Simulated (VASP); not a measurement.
# YN (Fm-3m) in VASP: relaxation of cell and atoms with r2SCAN+rVV10

Aim: the relaxation of cell and atoms of YN with r2SCAN+rVV10.

Program: VASP 6.6.1. These are calculated values, not measurements. Logs are shortened: lines on timing, memory, paths and dates and some standing lists are left out, and cuts for length are marked.

## Step 1: The cell of the first run

The structure is cubic, space group Fm-3m (No. 225). The conventional cell has a = 4.877 Å, b = 4.877 Å, c = 4.877 Å, α = 90.00°, β = 90.00°, γ = 90.00°. Y (site symmetry m-3m) has 6 N at 2.44 Å within 3.2 Å. Within 3.2 Å of N (site symmetry m-3m) lie 6 Y at 2.44 Å.

## Step 2: Relaxation of cell and atoms, r2SCAN+rVV10

Contents of POSCAR:

```
YN
1.0
    0.0000000000      2.4385000000      2.4385000000
    2.4385000000      0.0000000000      2.4385000000
    2.4385000000      2.4385000000      0.0000000000
Y N
1 1
Direct
    0.0000000000      0.0000000000      0.0000000000
    0.5000000000      0.5000000000      0.5000000000
```

Contents of INCAR.step1:

```
SYSTEM = YN
PREC = Accurate
ENCUT = 660
ISMEAR = 0
SIGMA = 0.01
LREAL = .FALSE.
LASPH = .TRUE.
NELM = 120
GGA = PE
ALGO = Normal
EDIFF = 1E-5
LWAVE = .TRUE.
LCHARG = .FALSE.
GGA_COMPAT = .FALSE.
IBRION = 2
ISIF = 3
EDIFFG = -0.005
NELMIN = 4
NSW = 100
```

Contents of INCAR.step2:

```
SYSTEM = YN
PREC = Accurate
ENCUT = 660
EDIFF = 1E-7
ISMEAR = 0
SIGMA = 0.01
LREAL = .FALSE.
LASPH = .TRUE.
NELM = 120
ALGO = Normal
ISIF = 3
LWAVE = .FALSE.
LCHARG = .FALSE.
METAGGA = R2SCAN
LMIXTAU = .TRUE.
LUSE_VDW = .TRUE.
IVDW_NL = 2
BPARAM = 11.95
CPARAM = 0.0093
IBRION = 2
NSW = 80
EDIFFG = -0.005
ISTART = 1
GGA_COMPAT = .FALSE.
NELMIN = 4
```

Contents of KPOINTS:

```
Automatic mesh
0
G
  10 10 10
  0 0 0
```

Potentials or basis: VASP PAW PBE potentials, release 64 (Y_sv, N).

Started as:

```bash
> cat potpaw_PBE.64/Y_sv/POTCAR potpaw_PBE.64/N/POTCAR > POTCAR
> cp INCAR.step1 INCAR
> mpirun -np 1 vasp_std > vasp.out
> cp INCAR.step2 INCAR
> mpirun -np 1 vasp_std > vasp.out
```

OUTCAR:

```text
SYSTEM = YN
   PREC = Accurate
   ENCUT = 660
   EDIFF = 1E-7
   ISMEAR = 0
   LREAL = .FALSE.
   LASPH = .TRUE.
   NELM = 120
   ISIF = 3
   METAGGA = R2SCAN
   IVDW_NL = 2
   BPARAM = 11.95
   IBRION = 2
   NSW = 80
   EDIFFG = -0.005
   ISTART = 1
   NELMIN = 4

 ion  position               nearest neighbor table
   1  0.000  0.000  0.000-   2 2.44   2 2.44   2 2.44   2 2.44   2 2.44   2 2.44
   2  0.500  0.500  0.500-   1 2.44   1 2.44   1 2.44   1 2.44   1 2.44   1 2.44

  LATTYP: Found a face centered cubic cell.
 ALAT       =     4.8770000000

  Lattice vectors:

 A1 = (   0.0000000000,   2.4385000000,   2.4385000000)
 A2 = (   2.4385000000,   0.0000000000,   2.4385000000)
 A3 = (   2.4385000000,   2.4385000000,   0.0000000000)

Analysis of symmetry for initial positions (statically):
=====================================================================
 Subroutine PRICEL returns:
 Original cell was already a primitive cell.

 Routine SETGRP: Setting up the symmetry group for a
 face centered cubic supercell.

 Subroutine GETGRP returns: Found 48 space group operations
 (whereof 48 operations were pure point group operations)
 out of a pool of 48 trial point group operations.

The static configuration has the point symmetry O_h .

Analysis of symmetry for dynamics (positions and initial velocities):
=====================================================================
 Subroutine PRICEL returns:
 Original cell was already a primitive cell.

 Routine SETGRP: Setting up the symmetry group for a
 face centered cubic supercell.

 Subroutine GETGRP returns: Found 48 space group operations
 (whereof 48 operations were pure point group operations)
 out of a pool of 48 trial point group operations.

The dynamic configuration has the point symmetry O_h .

 Subroutine INISYM returns: Found 48 space group operations
 (whereof 48 operations are pure point group operations),
 and found     1 'primitive' translations

----------------------------------------------------------------------------------------

                                     Primitive cell

  volume of cell :      29.0000

  direct lattice vectors                    reciprocal lattice vectors
     0.000000000  2.438500000  2.438500000    -0.205044084  0.205044084  0.205044084
     2.438500000  0.000000000  2.438500000     0.205044084 -0.205044084  0.205044084
     2.438500000  2.438500000  0.000000000     0.205044084  0.205044084 -0.205044084

  length of vectors
     3.448559772  3.448559772  3.448559772     0.355146772  0.355146772  0.355146772

  position of ions in fractional coordinates (direct lattice)
     0.000000000  0.000000000  0.000000000
     0.500000000  0.500000000  0.500000000

  ion indices of the primitive-cell ions
   primitive index   ion index
                 1           1
                 2           2

----------------------------------------------------------------------------------------

 KPOINTS: Automatic mesh

Automatic generation of k-mesh.
 Grid dimensions read from file:
 generate k-points for:   10   10   10

 Generating k-lattice:

  Cartesian coordinates                     Fractional coordinates (reciprocal lattice)
    -0.020504408  0.020504408  0.020504408     0.100000000  0.000000000  0.000000000
     0.020504408 -0.020504408  0.020504408     0.000000000  0.100000000  0.000000000
     0.020504408  0.020504408 -0.020504408     0.000000000  0.000000000  0.100000000

  Length of vectors
     0.035514677  0.035514677  0.035514677

  Shift w.r.t. Gamma in fractional coordinates (k-lattice)
     0.000000000  0.000000000  0.000000000

 Subroutine IBZKPT returns following result:
 ===========================================

 Found     47 irreducible k-points:

 Following reciprocal coordinates:
            Coordinates               Weight
  0.000000  0.000000  0.000000      1.000000
  0.100000  0.000000  0.000000      8.000000
  0.200000  0.000000  0.000000      8.000000
  0.300000  0.000000  0.000000      8.000000
  0.400000  0.000000  0.000000      8.000000
  0.500000  0.000000  0.000000      4.000000
[... 16 lines left out ...]
  0.300000  0.300000  0.000000      6.000000
  0.400000  0.300000  0.000000     24.000000
 [... further k-points ...]
   k-points           NKPTS =     47   k-points in BZ     NKDIM =     47   number of bands    NBANDS=     12
   number of dos      NEDOS =    301   number of ions     NIONS =      2
   total plane-waves  NPLWV =  27000
   dimension x,y,z NGX =    30 NGY =   30 NGZ =   30
   dimension x,y,z NGXF=    60 NGYF=   60 NGZF=   60
   ions per type =               1   1
   NGX,Y,Z   is equivalent  to a cutoff of  14.46, 14.46, 14.46 a.u.
   NGXF,Y,Z  is equivalent  to a cutoff of  28.92, 28.92, 28.92 a.u.
 SYSTEM =  YN
   PREC   = accura    normal or accurate (medium, high low for compatibility)
   ISTART =      1    job   : 0-new  1-cont  2-samecut
   ICHARG =      0    charge: 1-file 2-atom 10-const
   ISPIN  =      1    spin polarized calculation?
   LNONCOLLINEAR =      F non collinear calculations
   LSORBIT =      F    spin-orbit coupling
   LASPH  =      T    aspherical Exc in radial PAW
   ENCUT  =  660.0 eV  48.51 Ry    6.96 a.u.   7.22  7.22  7.22*2*pi/ulx,y,z
   NELM   =    120;   NELMIN=  4; NELMDL=  0     # of ELM steps
   EDIFF  = 0.1E-06   stopping-criterion for ELM
   LREAL  =      F    real-space projection
   EDIFFG = -.5E-02   stopping-criterion for IOM
   NSW    =     80    number of steps for IOM
   IBRION =      2    ionic relax: 0-MD 1-quasi-New 2-CG
   NFREE  =      1    steps in history (QN), initial steepest desc. (CG)
   ISIF   =      3    stress and relaxation
   ISYM   =      2    0-nonsym 1-usesym 2-fastsym
   POTIM  = 0.5000    time-step for ionic-motion
   TEBEG  =    0.0;   TEEND  =   0.0 temperature during run
   PSTRESS=    0.0 pullay stress
   NELECT =      16.0000    total number of electrons
   NUPDOWN=      -1.0000    fix difference up-down
   EMIN   =  10.00;   EMAX   =-10.00  energy-range for DOS
   EFERMI =   0.00;   METHOD = LEGACY
   ISMEAR =     0;   SIGMA  =   0.01  broadening in eV -4-tet -1-fermi 0-gaus
   EFERMI_NEDOS =   21; number of points for ismear=-14 and -15
   IALGO  =     38    algorithm
   IMIX   =      4    mixing-type and parameters
     AMIX     =   0.40;   BMIX     =  1.00
     AMIX_MAG =   1.60;   BMIX_MAG =  1.00
  volume/ion in A,a.u.               =      14.50        97.85
  Fermi-wavevector in a.u.,A,eV,Ry     =   1.342710  2.537353 24.529520  1.802869
  Thomas-Fermi vector in A             =   2.470842
   LORBIT       =      0    0 simple, 1 ext, 2 COOP (PROOUT), +10 PAW based schemes
   METAGGA = R2SCAN    functional components
   LHFCALC =     F    Hartree Fock is set to
   AEXX    =    0.0000 exact exchange contribution
   IVDW_NL    =     2    kernel type
   BPARAM     =11.9500
   IVDW    =     0    specifies the selected vdW correction
   LEPSILON=     F    determine dielectric tensor
   LRPA    =     F    only Hartree local field effects (RPA)
 conjugate gradient relaxation of ions
 non-spin polarized calculation
 Gauss-broadening in eV      SIGMA  =   0.01
  energy-cutoff  :      660.00
  volume of cell :       29.00
 maximum number of plane-waves:      1139
 NGX is ok and might be reduce to    30
   NGX = 15   NGY = 15   NGZ = 15

--------------------------------------- Ionic step        1  -------------------------------------------

 number of electron      16.0000001 magnetization

 Free energy of the ion-electron system (eV)
  ---------------------------------------------------
  ext. energy  EPLUGINS =         0.00000000
  ---------------------------------------------------
  free energy    TOTEN  =       -33.14219208 eV

  energy without entropy =      -33.14219208  energy(sigma->0) =      -33.14219208

------------------------ aborting loop because EDIFF is reached ----------------------------------------

  FORCE on cell =-STRESS in cart. coord.  units (eV):
  Direction    XX          YY          ZZ          XY          YZ          ZX
  --------------------------------------------------------------------------------------
  -------------------------------------------------------------------------------------
  Total        0.1868103      0.1868103      0.1868103      0.0000000     -0.0000000     -0.0000000
  in kB       10.3207939     10.3207939     10.3207939      0.0000000     -0.0000000     -0.0000000
  external PRESSURE =      10.3207939 kB  Pullay stress =       0.0000000 kB

 VOLUME and BASIS-vectors are now :
 -----------------------------------------------------------------------------
  energy-cutoff  :      660.00
  volume of cell :       29.00
      direct lattice vectors                 reciprocal lattice vectors
     0.000000000  2.438500000  2.438500000    -0.205044084  0.205044084  0.205044084
     2.438500000  0.000000000  2.438500000     0.205044084 -0.205044084  0.205044084
     2.438500000  2.438500000  0.000000000     0.205044084  0.205044084 -0.205044084
[... 37 lines left out ...]
 POSITION                                       TOTAL-FORCE (eV/Angst)
 -----------------------------------------------------------------------------------
      2.44949      4.89898      2.44949         0.000000      0.000000     -0.000000
      2.44949      2.44949      2.44949         0.000000     -0.000000      0.000000
 -----------------------------------------------------------------------------------
    total drift:                               -0.000000      0.000000      0.000000

  FREE ENERGIE OF THE ION-ELECTRON SYSTEM (eV)
  ---------------------------------------------------
  free  energy   TOTEN  =       -33.1418484666 eV

  energy  without entropy=      -33.1418484666  energy(sigma->0) =      -33.14184847

--------------------------------------- Ionic step        3  -------------------------------------------

 number of electron      16.0000001 magnetization

 Free energy of the ion-electron system (eV)
  ---------------------------------------------------
  ext. energy  EPLUGINS =         0.00000000
  ---------------------------------------------------
  free energy    TOTEN  =       -33.14274718 eV

  energy without entropy =      -33.14274718  energy(sigma->0) =      -33.14274718

 E-fermi :   4.1480     XC(G=0): -11.9257

 val. band max:        4.0120973284   @ k =   0.0000   0.0000   0.0000
 cond. band min:       4.5743305644   @ k =   0.5000   0.5000   0.0000
 fundamental gap:      0.5622332359
 Fermi energy:         4.1480208800

 k-point     1 :       0.0000    0.0000    0.0000
  band No.  band energies     occupation
      1     -38.1145      2.00000
      2     -17.1003      2.00000
      3     -17.1002      2.00000
      4     -17.1002      2.00000
      5      -9.6537      2.00000
      6       4.0121      2.00000
      7       4.0121      2.00000
      8       4.0121      2.00000
      9       7.5863      0.00000
     10       7.5863      0.00000
     11       7.5864      0.00000
     12       8.8652      0.00000

 k-point     2 :       0.1000    0.0000    0.0000
  band No.  band energies     occupation
      1     -38.1028      2.00000
      2     -17.2304      2.00000
      3     -17.1080      2.00000
      4     -17.1080      2.00000
      5      -9.4761      2.00000
      6       3.4071      2.00000
      7       3.6720      2.00000
      8       3.6721      2.00000
      9       7.6693      0.00000
     10       7.8373      0.00000
     11       7.8373      0.00000
     12       9.4336      0.00000
[... 316 lines left out ...]
 k-point    24 :       0.4000    0.3000    0.0000
  band No.  band energies     occupation
      1     -37.9828      2.00000
      2     -17.8692      2.00000
      3     -17.3837      2.00000
      4     -17.3498      2.00000
      5      -8.9193      2.00000
      6       1.5873      2.00000
      7       3.0694      2.00000
      8       3.3048      2.00000
      9       5.5232      0.00000
     10      11.2914      0.00000
     11      11.3336      0.00000
     12      11.7399      0.00000

 [... further k-points ...]

------------------------ aborting loop because EDIFF is reached ----------------------------------------

  FORCE on cell =-STRESS in cart. coord.  units (eV):
  Direction    XX          YY          ZZ          XY          YZ          ZX
  --------------------------------------------------------------------------------------
  -------------------------------------------------------------------------------------
  Total       -0.0020199     -0.0020199     -0.0020199      0.0000000     -0.0000000      0.0000000
  in kB       -0.1109343     -0.1109343     -0.1109343      0.0000000     -0.0000000      0.0000000
  external PRESSURE =      -0.1109343 kB  Pullay stress =       0.0000000 kB

 VOLUME and BASIS-vectors are now :
 -----------------------------------------------------------------------------
  energy-cutoff  :      660.00
  volume of cell :       29.17
      direct lattice vectors                 reciprocal lattice vectors
    -0.000000000  2.443342309  2.443342309    -0.204637720  0.204637720  0.204637720
     2.443342309 -0.000000000  2.443342309     0.204637720 -0.204637720  0.204637720
     2.443342309  2.443342309  0.000000000     0.204637720  0.204637720 -0.204637720

 POSITION                                       TOTAL-FORCE (eV/Angst)
 -----------------------------------------------------------------------------------
      0.00000     -0.00000      0.00000         0.000000      0.000000      0.000000
      2.44334      2.44334      2.44334        -0.000000     -0.000000     -0.000000
 -----------------------------------------------------------------------------------
    total drift:                                0.000000      0.000000      0.000000

  FREE ENERGIE OF THE ION-ELECTRON SYSTEM (eV)
  ---------------------------------------------------
  free  energy   TOTEN  =       -33.1427471826 eV

  energy  without entropy=      -33.1427471826  energy(sigma->0) =      -33.14274718

 reached required accuracy - stopping structural energy minimisation
```

Run time: 6.8 min. Hardware: 1 thread of AMD EPYC 7R43 (Zen 3), shared host; peak memory 0.26 GiB.

Results:

- Free energy: -33.1427 eV
- Relaxed volume: 14.59 Å³/atom
- Relaxed cell: a = 3.455 Å, b = 3.455 Å, c = 3.455 Å, α = 60.00°, β = 60.00°, γ = 60.00°
- Space group after relaxing (to 0.1 Å): Fm-3m (No. 225)
- Energy gained by relaxing: 0.3 meV/atom
- Ionic steps: 3
- Pressure after relaxing: 0.0 GPa
- Band gap on the k mesh: 0.56 eV (least direct gap 0.96 eV)

Step by step:
| step | energy change (eV) | largest force (eV/Å) | pressure (GPa) | volume (Å³) |
| --- | --- | --- | --- | --- |
| 1 | 0.0000 | 0.0000 | 1.03 | 29.00 |
| 2 | 0.0003 | 0.0000 | -1.29 | 29.39 |
| 3 | -0.0006 | 0.0000 | -0.01 | 29.17 |

Final structure:
```yaml
crystal:
  lattice:
    - [0.00000, 2.44334, 2.44334]
    - [2.44334, 0.00000, 2.44334]
    - [2.44334, 2.44334, 0.00000]
  atoms:
    - { symbol: Y, position: [0.00000, 0.00000, 0.00000] }
    - { symbol: N, position: [0.50000, 0.50000, 0.50000] }
```

Levels at points of the mesh, in eV from the valence-band top:
```csv
k point,band 5,band 6,band 7,band 8,band 9,band 10,band 11,band 12
"(0.00, 0.00, 0.00)",-13.67,0.00,0.00,0.00,3.57,3.57,3.57,4.85
"(0.50, 0.00, 0.00)",-11.89,-4.08,-2.30,-2.30,6.26,6.91,6.91,7.31
"(0.50, 0.50, 0.00)",-13.29,-1.54,-0.40,-0.40,0.56,7.37,7.82,8.44
```

Caveat: semilocal functionals underestimate gaps, and a narrow one can read as zero; the PAW data sets were made with another functional, which shifts forces and pressure a little.
